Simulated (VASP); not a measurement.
# SrWO4 (P1) in VASP: single point with PBEsol

Aim: the single point of SrWO4 with PBEsol.

All numbers are computed with VASP 6.6.1; they aren't measurements. Logs are shortened: lines on timing, memory, paths and dates and some standing lists are left out, and cuts for length are marked.

### Step 1. The cell of the first run

The typed cell holds 12 atoms: a = 7.102 Å, b = 7.102 Å, c = 7.102 Å, α = 134.96°, β = 134.96°, γ = 65.59°.

### Step 2. Single point, PBEsol (atoms moved at random)

INCAR reads:

```
PREC = Accurate
ENCUT = 600
EDIFF = 1E-6
ISMEAR = -1
SIGMA = 0.05
LREAL = F
LASPH = T
NELM = 120
ALGO = Normal
ISIF = 2
LWAVE = F
LCHARG = F
GGA = PS
NBANDS = 60
GGA_COMPAT = F
KPAR = 4
```

KPOINTS reads:

```
regular mesh
0
Gamma
  7 7 7
```

POSCAR reads:

```
SrWO4
1.0
   -2.7201121709      2.7201121709      5.9699255756
    2.7201121709     -2.7201121709      5.9699255756
    2.7201121709      2.7201121709     -5.9699255756
W Sr O
2 2 8
Direct
    0.5062830000      0.4981360000      0.0020210000
    0.2489760000      0.7478790000      0.4962950000
    0.0013140000     -0.0064310000      0.0000720000
    0.7497820000      0.2552020000      0.5001660000
    0.3035950000      0.4348340000      0.4039060000
    0.1781730000      0.2779050000      0.6206340000
    0.6523850000      0.5621050000      0.3827400000
    0.0241080000      0.9009030000      0.5962390000
    0.7166880000      0.3446850000      0.8964760000
    0.1002440000      0.6932070000      0.1305970000
    0.5609350000      0.9719550000      0.8718910000
    0.4459290000      0.8208180000      0.0957010000
```

Potentials or basis: VASP PAW PBE potentials, release 64 (W_sv, Sr_sv, O).

Started as:

```bash
> cat potpaw_PBE.64/W_sv/POTCAR potpaw_PBE.64/Sr_sv/POTCAR potpaw_PBE.64/O/POTCAR > POTCAR
> mpirun -np 4 vasp_std > vasp.out
```

OUTCAR:

```text
PREC = Accurate
   ENCUT = 600
   EDIFF = 1E-6
   ISMEAR = -1
   LREAL = F
   LASPH = T
   NELM = 120
   ISIF = 2
   GGA = PS

 ion  position               nearest neighbor table
   1  0.506  0.498  0.002-   9 1.75   7 1.81  12 1.82   6 1.82   3 3.84   3 3.85   3 3.85   3 3.85
                             4 4.00   4 4.03   4 4.06   4 4.07
   2  0.249  0.748  0.496-  10 1.75   5 1.76  11 1.77   8 1.82   4 3.82   4 3.83   4 3.86   4 3.87
                             3 3.99   3 4.03   3 4.06   3 4.07
   3  0.001  0.994  0.000-  10 2.56   8 2.57   7 2.59   6 2.60  11 2.61   5 2.61  12 2.62   9 2.68
                             1 3.84   1 3.85   1 3.85   1 3.85   4 3.97   2 3.99   4 4.02   2 4.03
   4  0.750  0.255  0.500-   7 2.54   6 2.56  12 2.58   9 2.58  11 2.62  10 2.62   5 2.64   8 2.66
                             2 3.82   2 3.83   2 3.86   2 3.87   3 3.97   1 4.00   3 4.02   1 4.03
   5  0.304  0.435  0.404-   2 1.76   3 2.61   4 2.64
   6  0.178  0.278  0.621-   1 1.82   4 2.56   3 2.60
   7  0.652  0.562  0.383-   1 1.81   4 2.54   3 2.59
   8  0.024  0.901  0.596-   2 1.82   3 2.57   4 2.66
   9  0.717  0.345  0.896-   1 1.75   4 2.58   3 2.68
  10  0.100  0.693  0.131-   2 1.75   3 2.56   4 2.62
  11  0.561  0.972  0.872-   2 1.77   3 2.61   4 2.62
  12  0.446  0.821  0.096-   1 1.82   4 2.58   3 2.62

  LATTYP: Found a body centered tetragonal cell.
 ALAT       =     5.4402243418
 C/A-ratio  =     2.1947350699

  Lattice vectors:

 A1 = (  -2.7201121709,   2.7201121709,   5.9699255756)
 A2 = (   2.7201121709,  -2.7201121709,   5.9699255756)
 A3 = (   2.7201121709,   2.7201121709,  -5.9699255756)

Analysis of symmetry for initial positions (statically):
=====================================================================
 Subroutine PRICEL returns:
 Original cell was already a primitive cell.

 Routine SETGRP: Setting up the symmetry group for a
 body centered tetragonal supercell.

 Subroutine GETGRP returns: Found  1 space group operations
 (whereof  1 operations were pure point group operations)
 out of a pool of 16 trial point group operations.

The static configuration has the point symmetry C_1 .

Analysis of symmetry for dynamics (positions and initial velocities):
=====================================================================
 Subroutine PRICEL returns:
 Original cell was already a primitive cell.

 Routine SETGRP: Setting up the symmetry group for a
 body centered tetragonal supercell.

 Subroutine GETGRP returns: Found  1 space group operations
 (whereof  1 operations were pure point group operations)
 out of a pool of 16 trial point group operations.

The dynamic configuration has the point symmetry C_1 .

 Subroutine INISYM returns: Found  1 space group operations
 (whereof  1 operations are pure point group operations),
 and found     1 'primitive' translations

----------------------------------------------------------------------------------------

                                     Primitive cell

  volume of cell :     176.6862

  direct lattice vectors                    reciprocal lattice vectors
    -2.720112171  2.720112171  5.969925576     0.000000000  0.183815949  0.083753138
     2.720112171 -2.720112171  5.969925576     0.183815949  0.000000000  0.083753138
     2.720112171  2.720112171 -5.969925576     0.183815949  0.183815949  0.000000000

  length of vectors
     7.101973798  7.101973798  7.101973798     0.201997255  0.201997255  0.259955008

  position of ions in fractional coordinates (direct lattice)
     0.506283000  0.498136000  0.002021000
     0.248976000  0.747879000  0.496295000
     0.001314000  0.993569000  0.000072000
     0.749782000  0.255202000  0.500166000
     0.303595000  0.434834000  0.403906000
     0.178173000  0.277905000  0.620634000
     0.652385000  0.562105000  0.382740000
     0.024108000  0.900903000  0.596239000
     0.716688000  0.344685000  0.896476000
     0.100244000  0.693207000  0.130597000
     0.560935000  0.971955000  0.871891000
     0.445929000  0.820818000  0.095701000

  ion indices of the primitive-cell ions
   primitive index   ion index
                 1           1
                 2           2
                 3           3
                 4           4
                 5           5
                 6           6
                 7           7
                 8           8
                 9           9
                10          10
                11          11
                12          12

----------------------------------------------------------------------------------------

 KPOINTS: regular mesh

Automatic generation of k-mesh.
 Grid dimensions read from file:
 generate k-points for:    7    7    7

 Generating k-lattice:

  Cartesian coordinates                     Fractional coordinates (reciprocal lattice)
     0.000000000  0.026259421  0.011964734     0.142857143  0.000000000  0.000000000
     0.026259421  0.000000000  0.011964734     0.000000000  0.142857143  0.000000000
     0.026259421  0.026259421  0.000000000     0.000000000  0.000000000  0.142857143

  Length of vectors
     0.028856751  0.028856751  0.037136430

  Shift w.r.t. Gamma in fractional coordinates (k-lattice)
     0.000000000  0.000000000  0.000000000

 Subroutine IBZKPT returns following result:
 ===========================================

 Found    172 irreducible k-points:

 Following reciprocal coordinates:
            Coordinates               Weight
  0.000000  0.000000  0.000000      1.000000
  0.142857  0.000000 -0.000000      2.000000
  0.000000  0.142857 -0.000000      2.000000
  0.000000  0.142857 -0.142857      2.000000
  0.142857  0.000000 -0.142857      2.000000
  0.285714 -0.000000  0.000000      2.000000
[... 16 lines left out ...]
  0.000000 -0.428571  0.285714      2.000000
 -0.142857 -0.285714  0.000000      2.000000
 [... further k-points ...]
   k-points           NKPTS =    172   k-points in BZ     NKDIM =    172   number of bands    NBANDS=     60
   number of dos      NEDOS =    301   number of ions     NIONS =     12
   total plane-waves  NPLWV = 216000
   dimension x,y,z NGX =    60 NGY =   60 NGZ =   60
   dimension x,y,z NGXF=   120 NGYF=  120 NGZF=  120
   ions per type =               2   2   8
   NGX,Y,Z   is equivalent  to a cutoff of  14.05, 14.05, 14.05 a.u.
   NGXF,Y,Z  is equivalent  to a cutoff of  28.09, 28.09, 28.09 a.u.
 SYSTEM =  unknown system
   PREC   = accura    normal or accurate (medium, high low for compatibility)
   ISTART =      0    job   : 0-new  1-cont  2-samecut
   ICHARG =      2    charge: 1-file 2-atom 10-const
   ISPIN  =      1    spin polarized calculation?
   LNONCOLLINEAR =      F non collinear calculations
   LSORBIT =      F    spin-orbit coupling
   LASPH  =      T    aspherical Exc in radial PAW
   ENCUT  =  600.0 eV  44.10 Ry    6.64 a.u.  14.18 14.18 14.18*2*pi/ulx,y,z
   NELM   =    120;   NELMIN=  2; NELMDL= -5     # of ELM steps
   EDIFF  = 0.1E-05   stopping-criterion for ELM
   LREAL  =      F    real-space projection
   EDIFFG = 0.1E-04   stopping-criterion for IOM
   NSW    =      0    number of steps for IOM
   IBRION =     -1    ionic relax: 0-MD 1-quasi-New 2-CG
   NFREE  =      0    steps in history (QN), initial steepest desc. (CG)
   ISIF   =      2    stress and relaxation
   ISYM   =      2    0-nonsym 1-usesym 2-fastsym
   POTIM  = 0.5000    time-step for ionic-motion
   TEBEG  =    0.0;   TEEND  =   0.0 temperature during run
   PSTRESS=    0.0 pullay stress
   NELECT =      96.0000    total number of electrons
   NUPDOWN=      -1.0000    fix difference up-down
   EMIN   =  10.00;   EMAX   =-10.00  energy-range for DOS
   EFERMI =   0.00;   METHOD = LEGACY
   ISMEAR =    -1;   SIGMA  =   0.05  broadening in eV -4-tet -1-fermi 0-gaus
   EFERMI_NEDOS =   21; number of points for ismear=-14 and -15
   IALGO  =     38    algorithm
   IMIX   =      4    mixing-type and parameters
     AMIX     =   0.40;   BMIX     =  1.00
     AMIX_MAG =   1.60;   BMIX_MAG =  1.00
  volume/ion in A,a.u.               =      14.72        99.36
  Fermi-wavevector in a.u.,A,eV,Ry     =   1.335871  2.524429 24.280281  1.784550
  Thomas-Fermi vector in A             =   2.464541
   LORBIT       =      0    0 simple, 1 ext, 2 COOP (PROOUT), +10 PAW based schemes
   GGA     = PS    functional components
   LHFCALC =     F    Hartree Fock is set to
   AEXX    =    0.0000 exact exchange contribution
   IVDW    =     0    specifies the selected vdW correction
   LEPSILON=     F    determine dielectric tensor
   LRPA    =     F    only Hartree local field effects (RPA)
 non-spin polarized calculation
  energy-cutoff  :      600.00
  volume of cell :      176.69
 maximum number of plane-waves:      5932
 NGX is ok and might be reduce to    60
   NGX = 29   NGY = 29   NGZ = 29

 number of electron      96.0000001 magnetization

 Free energy of the ion-electron system (eV)
  ---------------------------------------------------
  ext. energy  EPLUGINS =         0.00000000
  ---------------------------------------------------
  free energy    TOTEN  =      -104.71319304 eV

  energy without entropy =     -104.71319304  energy(sigma->0) =     -104.71319304

 E-fermi :   2.5090     XC(G=0): -10.2760

 val. band max:        1.3229403921   @ k =   0.0000   0.0000   0.0000
 cond. band min:       5.6618837836   @ k =   0.0000   0.0000   0.0000
 fundamental gap:      4.3389433915
 Fermi energy:         2.5089893319

 k-point     1 :       0.0000    0.0000    0.0000
  band No.  band energies     occupation
      1     -72.2079      2.00000
      2     -71.9642      2.00000
      3     -36.7063      2.00000
      4     -36.5758      2.00000
      5     -36.5574      2.00000
      6     -36.5243      2.00000
[... 52 lines left out ...]
     59       8.6232      0.00000
     60       8.9590      0.00000

 k-point     2 :       0.1429    0.0000   -0.0000
  band No.  band energies     occupation
      1     -72.2079      2.00000
      2     -71.9642      2.00000
      3     -36.7063      2.00000
      4     -36.5758      2.00000
      5     -36.5574      2.00000
      6     -36.5243      2.00000
[... 1383 lines left out ...]
      4     -36.5759      2.00000
      5     -36.5572      2.00000
      6     -36.5242      2.00000
[... 52 lines left out ...]
     59       8.6357      0.00000
     60       9.1435      0.00000

 [... further k-points ...]
[... 5 lines left out ...]
  --------------------------------------------------------------------------------------
  -------------------------------------------------------------------------------------
  Total        1.2173158      2.0748621      1.0929128      0.3849732     -0.7682506     -0.9455773
  in kB       11.0385316     18.8146997      9.9104540      3.4909088     -6.9664413     -8.5744270
  external PRESSURE =      13.2545618 kB  Pullay stress =       0.0000000 kB

 VOLUME and BASIS-vectors are now :
 -----------------------------------------------------------------------------
  energy-cutoff  :      600.00
  volume of cell :      176.69
      direct lattice vectors                 reciprocal lattice vectors
    -2.720112171  2.720112171  5.969925576     0.000000000  0.183815949  0.083753138
     2.720112171 -2.720112171  5.969925576     0.183815949  0.000000000  0.083753138
     2.720112171  2.720112171 -5.969925576     0.183815949  0.183815949  0.000000000

 POSITION                                       TOTAL-FORCE (eV/Angst)
 -----------------------------------------------------------------------------------
     -0.01666      0.02766      5.98424         1.958920     -1.751262     -1.056250
      2.70705     -0.00709      2.98831         2.049018     -0.012937     -1.804348
      2.69924     -2.69885      5.93895         0.010945     -0.023785      0.231081
      0.01519      2.70582      3.01373        -0.200543      0.072625     -0.194358
      1.45565      0.74168      1.99708        -1.233482      0.660500     -0.796676
      1.95948      1.41691     -0.98239         0.226042      0.557594      0.367866
      0.79552      1.28667      4.96549        -0.295014     -0.093606      0.202978
      4.00682     -0.76314      1.96274        -0.316329     -0.039811      0.267308
      1.42663      3.45041      0.98442        -1.229503      0.886202      0.866604
      1.96816     -1.25769      3.95719        -1.043413     -1.806935      1.324448
      3.48966      1.25362      3.94611         0.619989      1.194506      1.078935
      1.28006     -0.75942      6.99106        -0.546630      0.356910     -0.487589
 -----------------------------------------------------------------------------------
    total drift:                               -0.000216      0.000033     -0.000122

  FREE ENERGIE OF THE ION-ELECTRON SYSTEM (eV)
  ---------------------------------------------------
  free  energy   TOTEN  =      -104.7131930448 eV

  energy  without entropy=     -104.7131930448  energy(sigma->0) =     -104.71319304
```

Wall time 12 min (4 MPI ranks of Intel Xeon Platinum 8488C (Sapphire Rapids), shared host); peak memory 1.8 GiB.

Results:

```yaml
Free_energy: -104.7132 eV
Pressure: 1.3 GPa
Largest_force: 2.832 eV/Å
Band_gap_on_the_k_mesh: 4.34 eV
```

Forces in eV/Å, atoms in the order of the input:
```
W    1.959 -1.751 -1.056
W    2.049 -0.013 -1.804
Sr   0.011 -0.024  0.231
Sr  -0.201  0.073 -0.194
O   -1.233  0.660 -0.797
O    0.226  0.558  0.368
O   -0.295 -0.094  0.203
O   -0.316 -0.040  0.267
O   -1.230  0.886  0.867
O   -1.043 -1.807  1.324
O    0.620  1.195  1.079
O   -0.547  0.357 -0.488
```

Stress tensor (GPa, compression positive):
```
 1.10  0.35 -0.86
 0.35  1.88 -0.70
-0.86 -0.70  0.99
```

Levels at points of the mesh, in eV from the valence-band top:
```csv
k point,band 45,band 46,band 47,band 48,band 49,band 50,band 51,band 52
"(0.00, 0.00, 0.00)",-0.74,-0.45,-0.14,0.00,4.34,4.66,5.01,5.10
```

Caveat: the cell differs from its parent crystal (atoms moved at random); the PAW data sets were made with another functional, which shifts forces and pressure a little; spin-orbit coupling is left out, which moves the levels of the heavy elements. A k mesh can miss the band edges.
